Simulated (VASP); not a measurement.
# The (1 0 0) face of CdAu in VASP

Aim: model the (1 0 0) face of CdAu by a slab and find how far its highest filled level lies below the vacuum. The start is a cell from a database of measured crystal structures.

Program: VASP 6.6.1. Level of theory: PBEsol; plane waves and PAW (Au, Cd), in the first sound run; inputs show where later runs differ. Results are calculated unless marked as measured.

Report form: the programs' logs are mostly left out.

## (1) The structure

It takes space group Pmma (No. 51, orthorhombic). The conventional cell has a = 4.764 Å, b = 3.154 Å, c = 4.864 Å, α = 90.00°, β = 90.00°, γ = 90.00°. Nearest to Au lie 8 Cd at 2.90 to 2.92 Å and 4 Au at 3.00 to 3.15 Å. Cd has 8 Au at 2.90 to 2.92 Å and 4 Cd at 3.00 to 3.15 Å nearest. Farther neighbours are not listed.

## (2) The bulk reference

The surface energy counts from the bulk crystal, run with the slab's cutoff and functional on a dense mesh.

Contents of INCAR:

```
SYSTEM = CdAu
PREC = Normal
ENCUT = 300
EDIFF = 1E-05
NELM = 120
ISMEAR = 1
SIGMA = 0.1
LREAL = .FALSE.
ALGO = Fast
GGA = PS
NBANDS = 29
LORBIT = 11
LWAVE = .FALSE.
LCHARG = .FALSE.
KPAR = 2
```

Contents of POSCAR:

```
CdAu
1.0
    4.7645000000      0.0000000000      0.0000000000
    0.0000000000      3.1540000000      0.0000000000
    0.0000000000      0.0000000000      4.8644000000
Au Cd
2 2
Direct
    0.7500000000      0.5000000000      0.1880000000
    0.2500000000      0.5000000000      0.8120000000
    0.7500000000      0.0000000000      0.6880000000
    0.2500000000      0.0000000000      0.3120000000
```

Contents of KPOINTS:

```
Automatic mesh
0
Gamma
7 10 7
0 0 0
```

Potentials, in the order of the species: Au and Cd (PBE family, release 64).

The run is started by

```
mpirun -np 2 vasp_std
```

Wall time 34 s (2 MPI ranks of AMD EPYC 7R43, shared host); peak memory 0.27 GiB.

The PAW data sets were made with PBE, which is usual practice but a small mismatch for other functionals.

This step gave:

| Quantity | Value |
| --- | --- |
| electronic cycles | 12 |
| electrons | 46 |
| free energy (TOTEN) | -10.97 eV |
| energy at zero smearing | -10.97 eV |
| Fermi energy | 6.186 eV |
| metallic | yes |

Force by atom:

```
atom  x (eV/Å)  y (eV/Å)  z (eV/Å)   size
 Au1     0.000     0.000    -0.095  0.095
 Au2     0.000     0.000     0.095  0.095
 Cd3     0.000     0.000     0.233  0.233
 Cd4     0.000     0.000    -0.233  0.233
```

Energy at zero smearing: -10.96840 eV.

## (3) Relaxing the slab

This step: PBEsol; plane waves and PAW (Cd, Au) (VASP 6.6.1).

System of this step: CdAu. The cell holds 12 atoms: 6 Cd and 6 Au. Cell: a = 3.154 Å, b = 4.864 Å, c = 26.911 Å, α = 90.0°, β = 90.0°, γ = 90.0°. It derives from CdAu. the (1 0 0) slab of CdAu, cut from the database cell. Vacuum lies along c.

The free atoms relax, while those held by selective dynamics keep their cut positions.

INCAR: that of step 2 with these lines changed.

```diff
@@ -10,3 +10,3 @@
 GGA = PS
-NBANDS = 29
+NBANDS = 85
 LORBIT = 11
@@ -15 +15,10 @@
 KPAR = 2
+IBRION = 2
+NSW = 40
+ISIF = 2
+EDIFFG = -0.03
+POTIM = 0.4
+MAXMIX = 40
+IDIPOL = 3
+LDIPOL = .TRUE.
+DIPOL = 0.5 0.5 0.5
```

Contents of POSCAR:

```
CdAu
1.0
    3.1540000000      0.0000000000      0.0000000000
    0.0000000000      4.8644000000      0.0000000000
    0.0000000000      0.0000000000     26.9112500000
Cd Au
6 6
Selective dynamics
Direct
    0.0000000000      0.3120000000      0.2786938500  F F F
    0.0000000000      0.6880000000      0.3672163100  F F F
    0.0000000000      0.3120000000      0.4557387700  F F F
    0.0000000000      0.6880000000      0.5442612300  T T T
    0.0000000000      0.3120000000      0.6327836900  T T T
    0.0000000000      0.6880000000      0.7213061500  T T T
    0.5000000000      0.8120000000      0.2786938500  F F F
    0.5000000000      0.1880000000      0.3672163100  F F F
    0.5000000000      0.8120000000      0.4557387700  F F F
    0.5000000000      0.1880000000      0.5442612300  T T T
    0.5000000000      0.8120000000      0.6327836900  T T T
    0.5000000000      0.1880000000      0.7213061500  T T T
```

Contents of KPOINTS:

```
Automatic mesh
0
Gamma
6 4 1
0 0 0
```

The projector-augmented-wave data sets are Cd and Au (PBE family, release 64).

The run is started by

```
mpirun -np 2 vasp_std
```

Elapsed: 14 min, on 2 MPI ranks; peak memory 0.54 GiB; 28 min of CPU time.

The run keeps the 2 symmetry operations of its start, so it cannot find a distortion of lower symmetry.

The steps of the relaxation:

```csv
step,energy less that of the first step (eV),largest force (eV/Å)
1,0.0000,0.3187
2,-0.0101,0.2397
3,-0.0162,0.1933
4,-0.0202,0.2332
5,-0.0202,0.1890
6,-0.0203,0.2124
7,-0.0268,0.1733
8,-0.0352,0.0719
9,-0.0357,0.0745
10,-0.0357,0.0752
11,-0.0373,0.0592
12,-0.0401,0.0587
13,-0.0415,0.0358
14,-0.0415,0.0396
15,-0.0415,0.0462
16,-0.0415,0.0486
17,-0.0415,0.0463
18,-0.0425,0.0284
```

The atoms that moved most (Å):

```csv
atom,dx,dy,dz,length
Cd6,0.000,0.054,0.108,0.120
Cd4,0.000,0.094,-0.002,0.094
Cd5,0.000,-0.086,-0.009,0.087
Au11,0.000,-0.077,0.009,0.077
Au12,0.000,0.056,-0.042,0.070
Au10,0.000,0.057,-0.002,0.057
```

The relaxed structure:

```cif
data_structure
_symmetry_space_group_name_H-M 'P 1'
_symmetry_Int_Tables_number 1
_cell_length_a 3.1540
_cell_length_b 4.8644
_cell_length_c 26.9112
_cell_angle_alpha 90.000
_cell_angle_beta 90.000
_cell_angle_gamma 90.000
_cell_volume 412.88
loop_
_atom_site_label
_atom_site_type_symbol
_atom_site_fract_x
_atom_site_fract_y
_atom_site_fract_z
_atom_site_occupancy
Cd1 Cd 0.00000 0.31200 0.27869 1
Cd2 Cd 0.00000 0.68800 0.36722 1
Cd3 Cd 0.00000 0.31200 0.45574 1
Cd4 Cd 0.00000 0.70735 0.54420 1
Cd5 Cd 0.00000 0.29428 0.63247 1
Cd6 Cd 0.00000 0.69901 0.72532 1
Au7 Au 0.50000 0.81200 0.27869 1
Au8 Au 0.50000 0.18800 0.36722 1
Au9 Au 0.50000 0.81200 0.45574 1
Au10 Au 0.50000 0.19976 0.54420 1
Au11 Au 0.50000 0.79619 0.63312 1
Au12 Au 0.50000 0.19946 0.71973 1
```

This step gave:

```yaml
electronic_cycles: 110
electrons: 138
free_energy_toten: -31.34 eV
energy_at_zero_smearing: -31.34 eV
fermi_energy: 1.048 eV
dipole_moment: 0, 0, -0.006331 e·Å
```

The run ended after 18 ionic steps, 0.042 eV below its first step, once the forces on the free atoms met EDIFFG = -0.03.

## (4) Potential and states of the slab

A static run writes the electrostatic potential without exchange and correlation (LVHAR), which is flat in the vacuum and gives the level to count from. The dipole correction cancels the field that unlike faces would set up across the vacuum.

Contents of INCAR:

```
SYSTEM = CdAu
PREC = Normal
ENCUT = 300
EDIFF = 1E-06
NELM = 120
ISMEAR = 1
SIGMA = 0.1
LREAL = .FALSE.
ALGO = Fast
GGA = PS
NBANDS = 101
LORBIT = 11
LWAVE = .TRUE.
LCHARG = .TRUE.
IDIPOL = 3
LDIPOL = .TRUE.
DIPOL = 0.5 0.5 0.5
LVHAR = .TRUE.
LVACPOTAV = .TRUE.
LELF = .TRUE.
NEDOS = 1500
```

Contents of POSCAR:

```
CdAu
1.0
    3.1540000000      0.0000000000      0.0000000000
    0.0000000000      4.8644000000      0.0000000000
    0.0000000000      0.0000000000     26.9112500000
Cd Au
6 6
Direct
    0.0000000000      0.3120000000      0.2786938500
    0.0000000000      0.6880000000      0.3672163100
    0.0000000000      0.3120000000      0.4557387700
    0.0000000000      0.7073454369      0.5441995068
    0.0000000000      0.2942775217      0.6324664963
    0.0000000000      0.6990143113      0.7253163562
    0.5000000000      0.8120000000      0.2786938500
    0.5000000000      0.1880000000      0.3672163100
    0.5000000000      0.8120000000      0.4557387700
    0.5000000000      0.1997626638      0.5441975540
    0.5000000000      0.7961866974      0.6331221375
    0.5000000000      0.1994623807      0.7197289409
```

KPOINTS is that of step 3.

Contents of KPOINTS_OPT:

```
Line mode
14
Line-mode
Reciprocal
  0.00000000   0.00000000   0.00000000 GAMMA
  0.50000000   0.00000000   0.00000000 X

  0.50000000   0.00000000   0.00000000 X
  0.50000000   0.50000000   0.00000000 S

  0.50000000   0.50000000   0.00000000 S
  0.00000000   0.50000000   0.00000000 Y

  0.00000000   0.50000000   0.00000000 Y
  0.00000000   0.00000000   0.00000000 GAMMA

  0.00000000   0.00000000   0.00000000 GAMMA
  0.50000000   0.50000000   0.00000000 S
```

The run is started by

```
mpirun -np 2 vasp_std
```

Wall time 6.4 min (2 MPI ranks); peak memory 0.53 GiB; 13 min of CPU time.

This step gave:

| Quantity | Value |
| --- | --- |
| electronic cycles | 18 |
| Fermi energy | 1.046 eV |
| DOS at the Fermi level | 6.590 states/eV/cell |
| dipole moment | 0, 0, -0.004826 e·Å |
| vacuum levels | 5.722, 5.786 eV |
| work functions of the upper and lower face | 4.677, 4.740 eV |

Electronic bands along the path, in eV, zero at the Fermi level; # counts the bands kept:

```csv
point,#59,#60,#61,#62,#63,#64,#65,#66
Γ,-1.80,-1.29,-0.94,-0.67,0.06,0.39,0.65,0.81
0.46 of the way,-0.86,0.45,0.75,1.00,1.11,1.33,1.92,2.03
X,-1.27,-0.59,-0.47,0.52,0.92,1.82,2.23,3.30
0.54 of the way,-1.28,-0.54,-0.37,0.38,0.61,0.73,1.14,1.14
S,-1.17,-1.03,-0.85,-0.81,-0.78,-0.29,-0.28,1.07
0.54 of the way,-2.84,-2.31,-2.00,-0.85,-0.72,0.85,0.95,3.04
Y,-3.09,-2.78,-2.58,-1.74,-1.52,0.04,0.10,1.71
0.54 of the way,-2.78,-2.71,-2.07,-1.20,-1.03,-0.17,0.29,1.82
Γ,-1.80,-1.29,-0.94,-0.67,0.06,0.39,0.65,0.81
0.46 of the way,-2.04,-1.37,-0.79,-0.22,0.20,1.32,1.52,2.65
S,-1.17,-1.03,-0.85,-0.81,-0.78,-0.29,-0.28,1.07
```

Of the projections kept (Cd, Au), the largest for each band there; the rest of the weight can lie on other orbitals:

| point | #59 | #60 | #61 | #62 | #63 | #64 | #65 | #66 |
| --- | --- | --- | --- | --- | --- | --- | --- | --- |
| Γ | Au 0.73 | Au 0.63 | Au 0.55 | Au 0.60 | Au 0.57 | Au 0.66 | Au 0.60 | Au 0.62 |
| X | Au 0.91 | Au 0.85 | Au 0.52 | Au 0.81 | Cd 0.55 | Au 0.92 | Cd 0.76 | Cd 0.57 |
| S | Au 0.82 | Au 0.63 | Au 0.62 | Au 0.74 | Au 0.71 | Au 0.60 | Au 0.61 | Au 0.87 |
| Y | Au 0.99 | Au 0.94 | Au 0.89 | Au 0.79 | Au 0.73 | Au 0.58 | Au 0.71 | Au 0.61 |
| Γ | Au 0.73 | Au 0.63 | Au 0.55 | Au 0.60 | Au 0.57 | Au 0.66 | Au 0.60 | Au 0.62 |
| S | Au 0.82 | Au 0.63 | Au 0.62 | Au 0.74 | Au 0.71 | Au 0.60 | Au 0.61 | Au 0.87 |

The density of states has structure finer than the step of the table below, so its rows give means over 0.5 eV, whole bins alone (the curve runs from -10.7 to 8.00 eV). Peaks (eV: height): total -8.93: 57.1, -8.48: 55.5, -4.99: 34.1, -3.60: 37.9; Cd s -6.07: 1.52, 2.21: 1.53, 3.19: 1.24, 3.97: 1.47; Cd p 4.02: 1.27, 4.80: 1.44, 6.03: 1.20, 7.05: 1.49; Cd d -8.93: 49.8, -8.48: 49.2; Au s -9.12: 1.06, -1.39: 1.29, 0.55: 1.20, 2.21: 1.22.

The density of states by energy, zero at the Fermi level; means over each step; values in states/eV/cell:

```csv
energy (eV),total,Cd s,Cd p,Cd d,Au s,Au p,Au d
-10.0,-0.0177,-9.2e-4,0,-0.0109,-0.00176,0,-4.0e-4
-9.5,13.7,0.0843,0.0166,11.3,0.375,0.0453,0.363
-9.0,52.3,0.457,0.0921,44.9,0.665,0.209,1.30
-8.5,46.7,0.246,0.0731,42.0,0.319,0.143,0.825
-8.0,10.0,0.155,0.0264,8.82,0.152,0.0324,0.0842
-7.5,1.78,0.278,0.0536,0.276,0.338,0.0485,0.0760
-7.0,2.78,0.422,0.106,0.310,0.489,0.0961,0.239
-6.5,3.15,0.423,0.129,0.271,0.470,0.103,0.566
-6.0,7.55,0.852,0.187,0.625,0.386,0.162,3.34
-5.5,8.66,0.528,0.240,0.503,0.250,0.114,5.16
-5.0,24.3,0.331,0.496,1.21,0.531,0.268,17.6
-4.5,20.5,0.178,0.374,0.855,0.259,0.203,15.9
-4.0,26.6,0.171,0.363,0.936,0.217,0.180,21.9
-3.5,27.4,0.127,0.171,0.865,0.277,0.194,23.4
-3.0,9.64,0.172,0.141,0.236,0.269,0.197,7.43
-2.5,4.55,0.209,0.185,0.171,0.524,0.207,2.12
-2.0,1.76,0.118,0.0834,0.0418,0.154,0.0955,0.811
-1.5,5.93,0.324,0.418,0.259,0.790,0.488,1.69
-1.0,2.40,0.139,0.209,0.0676,0.260,0.212,0.602
-0.5,3.63,0.335,0.306,0.126,0.264,0.398,0.805
0.0,3.81,0.265,0.387,0.135,0.372,0.448,0.589
0.5,4.61,0.416,0.410,0.189,0.563,0.484,0.765
1.0,3.85,0.256,0.392,0.171,0.478,0.453,0.562
1.5,2.80,0.291,0.287,0.105,0.245,0.360,0.375
2.0,3.35,0.379,0.235,0.165,0.594,0.304,0.410
2.5,5.25,0.857,0.430,0.193,0.511,0.488,0.682
3.0,4.17,0.599,0.329,0.177,0.511,0.361,0.563
3.5,3.16,0.328,0.316,0.121,0.446,0.351,0.283
4.0,6.19,0.714,0.673,0.218,0.503,0.687,0.553
4.5,5.21,0.435,0.530,0.207,0.479,0.583,0.389
5.0,7.32,0.573,0.844,0.270,0.338,0.868,0.595
5.5,6.29,0.376,0.715,0.176,0.330,0.501,0.424
6.0,7.65,0.365,0.922,0.318,0.356,0.930,0.526
6.5,5.53,0.148,0.611,0.179,0.219,0.610,0.310
7.0,8.04,0.301,0.856,0.297,0.230,0.830,0.478
7.5,6.65,0.232,0.818,0.233,0.222,0.673,0.371
```

Zero at the Fermi level. Table of planar average of the electrostatic potential by height:

height (Å), planar average of the electrostatic potential (eV) and a bar from the least value:
```
      0.0        4.7 ##############################
      0.5        4.7 ##############################
      1.0        4.7 ##############################
      1.5        4.7 ##############################
      2.0        4.7 ##############################
      2.5        4.7 ##############################
      3.0        4.7 ##############################
      3.5        4.7 ##############################
      4.0        4.7 ##############################
      4.5        4.7 ##############################
      5.0        4.7 ##############################
      5.5        4.5 ##############################
      6.0        3.7 ############################
      6.5        0.8 #######################
      7.0       -7.4 #########
      7.5      -11.9 #
      8.0       -7.6 ########
      8.5       -0.3 #####################
      9.0       -1.8 ##################
      9.5       -9.7 #####
     10.0      -12.1 
     10.5       -6.0 ###########
     11.0        0.2 ######################
     11.5       -3.6 ###############
     12.0      -11.1 ##
     12.5      -11.3 ##
     13.0       -4.0 ###############
     13.5        0.2 ######################
     14.0       -5.6 ############
     14.5      -12.0 #
     15.0      -10.0 ####
     15.5       -2.2 ##################
     16.0       -0.3 #####################
     16.5       -7.4 #########
     17.0      -12.3 
     17.5       -8.5 #######
     18.0       -0.7 ####################
     18.5       -1.0 ####################
     19.0       -9.0 ######
     19.5      -11.6 #
     20.0       -5.7 ############
     20.5        1.4 ########################
     21.0        3.8 ############################
     21.5        4.4 #############################
     22.0        4.6 ##############################
     22.5        4.7 ##############################
     23.0        4.7 ##############################
     23.5        4.7 ##############################
     24.0        4.7 ##############################
     24.5        4.7 ##############################
     25.0        4.7 ##############################
     25.5        4.7 ##############################
     26.0        4.7 ##############################
     26.5        4.7 ##############################
```

Density of states in the PAW spheres, an atom over height of the layer and energy from the Fermi level.

Ten even steps from '_' (0.03 states/eV) to '@' (5.57 states/eV), each cell a mean:
```
______________
______________
______________
______________
______________
______________
______________
______________
__________..__
--..____..**__
++::::::--@@__
----------##__
--::::--::**__
..--::------__
..--====--..__
__........____
__........____
______________
______________
______________
______________
____________..
```
Columns: height of the layer (Å) from 7.5 to 19.5 (not evenly spaced); rows upwards: energy from the Fermi level (eV) from -7.9 to 0.5.

Force by atom:

```
atom  x (eV/Å)  y (eV/Å)  z (eV/Å)   size
 Cd1     0.000    -0.081    -0.316  0.326
 Cd2     0.000     0.274     0.011  0.274
 Cd3     0.000    -0.219     0.065  0.229
 Cd4     0.000    -0.002     0.000  0.002
 Cd5     0.000    -0.026    -0.001  0.026
 Cd6     0.000     0.029     0.015  0.032
 Au7     0.000    -0.049     0.120  0.129
 Au8     0.000    -0.045     0.149  0.156
 Au9     0.000     0.091    -0.079  0.121
Au10     0.000     0.031     0.007  0.032
Au11     0.000     0.003     0.018  0.018
Au12     0.000    -0.005     0.013  0.014
```

Valence density in the cb plane at fractional x = 0.000, with atoms of Cd within 0.2 Å of it. It is the smooth field of the valence electrons, not physical close to the nuclei.

Values in e/Å³, 7 rows by 16 columns, each cell a mean:
```
0.0 0.0 0.0 0.0 0.0 0.0 0.1 0.2 0.1 0.4 0.4 0.1 0.2 0.1 0.7 0.4
0.0 0.0 0.0 0.0 0.0 0.0 0.1 0.2 0.2 2.9 3.1 0.2 0.2 0.3 4.8 2.2
0.0 0.0 0.0 0.0 0.0 0.0 0.1 0.2 0.2 3.3 3.5 0.2 0.2 0.3 3.9 1.8
0.0 0.0 0.0 0.0 0.0 0.0 0.2 1.4 0.4 0.5 0.5 0.4 1.4 0.3 0.4 0.3
0.0 0.0 0.0 0.0 0.0 0.0 0.5 6.4 1.5 0.2 0.2 1.3 6.5 0.7 0.2 0.2
0.0 0.0 0.0 0.0 0.0 0.0 0.3 3.0 0.8 0.2 0.2 0.7 3.0 0.4 0.2 0.2
0.0 0.0 0.0 0.0 0.0 0.0 0.1 0.3 0.1 0.1 0.1 0.1 0.3 0.1 0.2 0.1
```
Columns run along c (16.0 Å, from fractional 0.00 to 0.59 of the cell), rows up along b (4.9 Å). Atoms in or near the plane, at fractional coordinates: Cd at (0.28, 0.31), Cd at (0.37, 0.69), Cd at (0.46, 0.31), Cd at (0.54, 0.71).

ELF in the cb plane at fractional x = 0.000, with atoms of Cd within 0.2 Å of it. It is the smooth field of the valence electrons, not physical close to the nuclei.

Ten even steps from '0' (0.00) to '9' (0.51), each cell a mean:
```
00000000000000012334443222333322344332233332
00000000000000012234444323444333344433344443
00000000000000112234444334212433444433420144
00000000000000612344444334000343444443410024
00000000000000812344444334100443444443420034
00000000000000112343333334433434333333444443
00000000000050123344444333444333444433333333
00000000000002243353113433433434410343444443
00000000000000294452001533444434200143444443
00000000000000263353002433444434300243344443
00000000000061122344334333444333433443344443
00000000000000012333443223344322344322344433
00000000000000012334433222333322333322233332
```
Columns run along c (16.0 Å, from fractional 0.00 to 0.59 of the cell), rows up along b (4.9 Å). Atoms in or near the plane, at fractional coordinates: Cd at (0.28, 0.31), Cd at (0.37, 0.69), Cd at (0.46, 0.31), Cd at (0.54, 0.71).

Electrostatic potential energy in the cb plane at fractional x = 0.000, with atoms of Cd within 0.2 Å of it. With pseudopotentials it is smooth inside the atoms' cores, unlike the true potential.

Ten even steps from '0' (-14 eV) to '9' (6 eV), each cell a mean:
```
99999999999999999999889987666789888888765578
99999999999999999999888875222578888887421136
99999999999999999999888862000258888886200014
99999999999999999999888741000147888885100003
99999999999999999998888751000147888886200014
99999999999999999987667763101367765677421136
99999999999999999863223676434676322357754567
99999999999999998731001377777774100136887887
99999999999999998620000268888863000026888887
99999999999999998630001378888873100026888887
99999999999999999752112578888875211247888888
99999999999999999876446788888887644578888888
99999999999999999998888898888898877888888888
```
Columns run along c (16.0 Å, from fractional 0.00 to 0.59 of the cell; values clipped at the 3rd and 97th percentile), rows up along b (4.9 Å). Atoms in or near the plane, at fractional coordinates: Cd at (0.28, 0.31), Cd at (0.37, 0.69), Cd at (0.46, 0.31), Cd at (0.54, 0.71).

The map of layer states is cut here 0.5 eV above the Fermi level, so it leaves out the states above that.

The vacuum level lies 4.68 eV above the Fermi level at the upper face; the two faces differ by 0.06 eV, the step that the slab's dipole of -0.005 e·Å makes.

The program found no field-free point at its default tolerance, but its printed level agrees with the flat part of the planar average.

On this mesh the fine structure of the density of states is sampling noise, and high empty states may be cut by the number of bands.

[end of part 1 of 2]

[Lines on the potential files, build, host, timing and source positions are cut from VASP's logs without a mark.]

[Logs are printed without paths, hosts, clocks, repeated set-up lines and the standing remarks that a program may print on its own settings, such as how far it seeks lower states.]

[Hosts, paths, dates, database ids (printed as entryN), source tags and the programs' standing remarks are cut or masked in the printed files.]

[Runs that stopped without an error message from VASP are left out.]

[In band tables of VASP the shares of atoms and orbitals are scaled to a sum of 1 inside the atoms' spheres.]
